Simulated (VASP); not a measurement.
# RbAuCl3 (Pm-3m) in VASP: single point with r2SCAN+D4

Aim: the single point of RbAuCl3 with r2SCAN+D4.

All numbers are computed with VASP 6.6.1; they aren't measurements. Logs are shortened: lines on timing, memory, paths and dates and some standing lists are left out, and cuts for length are marked.

## Step 1: The cell of the first run

Symmetry: Pm-3m, No. 221, cubic system. The conventional cell has a = 5.164 Å, b = 5.164 Å, c = 5.164 Å, α = 90.00°, β = 90.00°, γ = 90.00°. Rb (site symmetry m-3m) has 12 Cl at 3.65 Å and 8 Au at 4.47 Å within 4.8 Å. Au (site symmetry m-3m) has 6 Cl at 2.58 Å within 3.4 Å. Within 3.4 Å of Cl (site symmetry 4/mmm) lie 2 Au at 2.58 Å.

## Step 2: Single point, r2SCAN+D4

The input, POSCAR:

```
RbAuCl3
1.0
    5.1635330000      0.0000000000      0.0000000000
    0.0000000000      5.1635330000      0.0000000000
    0.0000000000      0.0000000000      5.1635330000
Rb Au Cl
1 1 3
Direct
    0.5000000000      0.5000000000      0.5000000000
    0.0000000000      0.0000000000      0.0000000000
    0.0000000000      0.0000000000      0.5000000000
    0.5000000000      0.0000000000      0.0000000000
    0.0000000000      0.5000000000      0.0000000000
```

The input, INCAR.step1:

```
  ALGO = Normal
  EDIFF = 1E-4
  ENCUT = 520
  GGA = PE
  ISMEAR = 1
  LASPH = T
  LCHARG = F
  LREAL = F
  LWAVE = T
  NBANDS = 28
  NELM = 80
  PREC = Accurate
  SIGMA = 0.2
```

The input, INCAR.step2:

```
  ALGO = Normal
  EDIFF = 1E-6
  ENCUT = 520
  ISIF = 2
  ISMEAR = 1
  ISTART = 1
  IVDW = 13
  LASPH = T
  LCHARG = F
  LMIXTAU = T
  LREAL = F
  LWAVE = F
  METAGGA = R2SCAN
  NBANDS = 28
  NELM = 80
  PREC = Accurate
  SIGMA = 0.2
  VDW_A1 = 0.51559235
  VDW_A2 = 5.77342911
  VDW_S6 = 1.0
  VDW_S8 = 0.6018749
```

The input, KPOINTS:

```
Automatic mesh
0
Gamma
  3 3 3
  0.5 0.5 0.5
```

Potentials or basis: VASP PAW PBE potentials, release 64 (Rb_sv, Au, Cl).

On the command line:

```console
$ cat potpaw_PBE.64/Rb_sv/POTCAR potpaw_PBE.64/Au/POTCAR potpaw_PBE.64/Cl/POTCAR > POTCAR
$ cp INCAR.step1 INCAR
$ mpirun -np 1 vasp_std > vasp.out
$ cp INCAR.step2 INCAR
$ mpirun -np 1 vasp_std > vasp.out
```

OUTCAR:

```text
EDIFF = 1E-6
   ENCUT = 520
   ISIF = 2
   ISMEAR = 1
   ISTART = 1
   IVDW = 13
   LASPH = T
   LREAL = F
   METAGGA = R2SCAN
   NELM = 80
   PREC = Accurate

 ion  position               nearest neighbor table
   1  0.500  0.500  0.500-   3 3.65   4 3.65   5 3.65   4 3.65   5 3.65   3 3.65   4 3.65   4 3.65
                             3 3.65   5 3.65   5 3.65   3 3.65   2 4.47   2 4.47   2 4.47   2 4.47
   2  0.000  0.000  0.000-   3 2.58   4 2.58   5 2.58   3 2.58   5 2.58   4 2.58   1 4.47   1 4.47
                             1 4.47   1 4.47   1 4.47   1 4.47   1 4.47   1 4.47
   3  0.000  0.000  0.500-   2 2.58   2 2.58   1 3.65   1 3.65   1 3.65   1 3.65
   4  0.500  0.000  0.000-   2 2.58   2 2.58   1 3.65   1 3.65   1 3.65   1 3.65
   5  0.000  0.500  0.000-   2 2.58   2 2.58   1 3.65   1 3.65   1 3.65   1 3.65

  LATTYP: Found a simple cubic cell.
 ALAT       =     5.1635330000

  Lattice vectors:

 A1 = (   5.1635330000,   0.0000000000,   0.0000000000)
 A2 = (   0.0000000000,   5.1635330000,   0.0000000000)
 A3 = (   0.0000000000,   0.0000000000,   5.1635330000)

Analysis of symmetry for initial positions (statically):
=====================================================================
 Subroutine PRICEL returns:
 Original cell was already a primitive cell.

 Routine SETGRP: Setting up the symmetry group for a
 simple cubic supercell.

 Subroutine GETGRP returns: Found 48 space group operations
 (whereof 48 operations were pure point group operations)
 out of a pool of 48 trial point group operations.

The static configuration has the point symmetry O_h .

Analysis of symmetry for dynamics (positions and initial velocities):
=====================================================================
 Subroutine PRICEL returns:
 Original cell was already a primitive cell.

 Routine SETGRP: Setting up the symmetry group for a
 simple cubic supercell.

 Subroutine GETGRP returns: Found 48 space group operations
 (whereof 48 operations were pure point group operations)
 out of a pool of 48 trial point group operations.

The dynamic configuration has the point symmetry O_h .

 Subroutine INISYM returns: Found 48 space group operations
 (whereof 48 operations are pure point group operations),
 and found     1 'primitive' translations

[... 79 lines left out ...]
   EDIFF  = 0.1E-05   stopping-criterion for ELM
   LREAL  =      F    real-space projection
   EDIFFG = 0.1E-04   stopping-criterion for IOM
   NSW    =      0    number of steps for IOM
   IBRION =     -1    ionic relax: 0-MD 1-quasi-New 2-CG
   NFREE  =      0    steps in history (QN), initial steepest desc. (CG)
   ISIF   =      2    stress and relaxation
   ISYM   =      2    0-nonsym 1-usesym 2-fastsym
   POTIM  = 0.5000    time-step for ionic-motion
   TEBEG  =    0.0;   TEEND  =   0.0 temperature during run
   PSTRESS=    0.0 pullay stress
   NELECT =      41.0000    total number of electrons
   NUPDOWN=      -1.0000    fix difference up-down
   EMIN   =  10.00;   EMAX   =-10.00  energy-range for DOS
   EFERMI =   0.00;   METHOD = LEGACY
   ISMEAR =     1;   SIGMA  =   0.20  broadening in eV -4-tet -1-fermi 0-gaus
   EFERMI_NEDOS =   21; number of points for ismear=-14 and -15
   IALGO  =     38    algorithm
   IMIX   =      4    mixing-type and parameters
     AMIX     =   0.40;   BMIX     =  1.00
     AMIX_MAG =   1.60;   BMIX_MAG =  1.00
  volume/ion in A,a.u.               =      27.53       185.81
  Fermi-wavevector in a.u.,A,eV,Ry     =   1.093258  2.065957 16.261848  1.195212
  Thomas-Fermi vector in A             =   2.229539
   LORBIT       =      0    0 simple, 1 ext, 2 COOP (PROOUT), +10 PAW based schemes
   METAGGA = R2SCAN    functional components
   LHFCALC =     F    Hartree Fock is set to
   AEXX    =    0.0000 exact exchange contribution
   IVDW    =    13    specifies the selected vdW correction
   LEPSILON=     F    determine dielectric tensor
   LRPA    =     F    only Hartree local field effects (RPA)
 non-spin polarized calculation
 Methfessel and Paxton  Order N= 1 SIGMA  =   0.20
  energy-cutoff  :      520.00
  volume of cell :      137.67
 maximum number of plane-waves:      3713
 NGX is ok and might be reduce to    40
   NGX = 19   NGY = 19   NGZ = 19

 number of electron      41.0000003 magnetization

 Free energy of the ion-electron system (eV)
  ---------------------------------------------------
  ext. energy  EPLUGINS =         0.00000000
  ---------------------------------------------------
  free energy    TOTEN  =       -88.35304920 eV

  energy without entropy =      -88.32815685  energy(sigma->0) =      -88.34475175

 E-fermi :   0.8510     XC(G=0):  -9.0073

 val. band max:        0.8410918108   @ k =   0.5000   0.1667   0.1667
 cond. band min:       2.3896546100   @ k =   0.5000   0.5000   0.1667
 fundamental gap:      1.5485627992
 Fermi energy:         0.8509519834

 k-point     1 :       0.1667    0.1667    0.1667
  band No.  band energies     occupation
      1     -25.2968      2.00000
      2     -14.3296      2.00000
      3     -13.8503      2.00000
      4     -13.8503      2.00000
      5      -8.8476      2.00000
      6      -8.8476      2.00000
[... 113 lines left out ...]
     27      10.2302      0.00000
     28      10.2302      0.00000

------------------------ aborting loop because EDIFF is reached ----------------------------------------

  DFT-D4 for vdW energy calculation

  Edisp (eV):   -0.37210

  FORCE on cell =-STRESS in cart. coord.  units (eV):
  Direction    XX          YY          ZZ          XY          YZ          ZX
  --------------------------------------------------------------------------------------
  -------------------------------------------------------------------------------------
  Total      -1.71426    -1.71426    -1.71426     0.00000     0.00000    -0.00000
  in kB     -19.95017   -19.95017   -19.95017     0.00000     0.00000    -0.00000
  external pressure =      -19.95 kB  Pullay stress =        0.00 kB

 VOLUME and BASIS-vectors are now :
 -----------------------------------------------------------------------------
  energy-cutoff  :      520.00
  volume of cell :      137.67
      direct lattice vectors                 reciprocal lattice vectors
     5.163533000  0.000000000  0.000000000     0.193665849  0.000000000  0.000000000
     0.000000000  5.163533000  0.000000000     0.000000000  0.193665849  0.000000000
     0.000000000  0.000000000  5.163533000     0.000000000  0.000000000  0.193665849

 POSITION                                       TOTAL-FORCE (eV/Angst)
 -----------------------------------------------------------------------------------
      2.58177      2.58177      2.58177         0.000000      0.000000      0.000000
      0.00000      0.00000      0.00000         0.000000      0.000000      0.000000
      0.00000      0.00000      2.58177         0.000000      0.000000      0.000000
      2.58177      0.00000      0.00000         0.000000      0.000000      0.000000
      0.00000      2.58177      0.00000         0.000000      0.000000      0.000000
 -----------------------------------------------------------------------------------
    total drift:                                0.000000      0.000000     -0.000000

  FREE ENERGIE OF THE ION-ELECTRON SYSTEM (eV)
  ---------------------------------------------------
  free  energy   TOTEN  =       -88.7251516894 eV

  energy  without entropy=      -88.7002593430  energy(sigma->0) =      -88.71685424
```

OUTCAR.step1:

```text
EDIFF = 1E-4
   ENCUT = 520
   GGA = PE
   ISMEAR = 1
[... 336 lines left out ...]
      0.00000      0.00000      0.00000         0.000000      0.000000      0.000000
      0.00000      0.00000      2.58177         0.000000      0.000000      0.000000
      2.58177      0.00000      0.00000         0.000000      0.000000      0.000000
      0.00000      2.58177      0.00000         0.000000      0.000000      0.000000
 -----------------------------------------------------------------------------------
    total drift:                                0.000000      0.000000     -0.000000

  FREE ENERGIE OF THE ION-ELECTRON SYSTEM (eV)
  ---------------------------------------------------
  free  energy   TOTEN  =       -14.4124604117 eV

  energy  without entropy=      -14.3875687687  energy(sigma->0) =      -14.40416320
```

OSZICAR.step1:

```text
N       E                     dE             d eps       ncg     rms          rms(c)
DAV:   1     0.276046009045E+03    0.27605E+03   -0.18539E+04   224   0.127E+03
DAV:   2     0.495992135046E+01   -0.27109E+03   -0.26462E+03   292   0.261E+02
DAV:   3    -0.154447096243E+02   -0.20405E+02   -0.20292E+02   324   0.748E+01
DAV:   4    -0.158901314945E+02   -0.44542E+00   -0.44483E+00   332   0.944E+00
DAV:   5    -0.159044266346E+02   -0.14295E-01   -0.14294E-01   308   0.117E+00    0.117E+01
DAV:   6    -0.144157028509E+02    0.14887E+01   -0.50563E+00   252   0.161E+01    0.935E+00
DAV:   7    -0.144234063059E+02   -0.77035E-02   -0.65616E-01   264   0.415E+00    0.546E+00
DAV:   8    -0.144124303265E+02    0.10976E-01   -0.59966E-02   272   0.152E+00    0.653E-01
DAV:   9    -0.144120577819E+02    0.37254E-03   -0.53178E-03   288   0.738E-01    0.203E-01
DAV:  10    -0.144123800266E+02   -0.32224E-03   -0.16371E-03   272   0.191E-01    0.577E-02
DAV:  11    -0.144124604117E+02   -0.80385E-04   -0.10888E-04   204   0.746E-02
   1 F= -.14412460E+02 E0= -.14404163E+02  d E =-.248916E-01
```

Run time: 31 s. Hardware: 1 thread of Intel Xeon 6975P-C (Granite Rapids), shared host; peak memory 0.26 GiB.

Results:

| Item | Value |
| --- | --- |
| Free energy | -88.7252 eV |
| Pressure | -2.0 GPa |
| Band gap on the k mesh | zero (an odd number of electrons rules out a gap without spin polarisation) |
| Dispersion energy per atom | -0.074 eV |

Caveat: the k points lie up to 0.41 Å⁻¹ apart, too coarse for converged energies and pressures of a metal; the PAW data sets were made with another functional, which shifts forces and pressure a little; spin-orbit coupling is left out, which moves the levels of the heavy elements; an odd number of electrons without spin polarisation forces a metal; a magnetic or distorted state may lie lower.
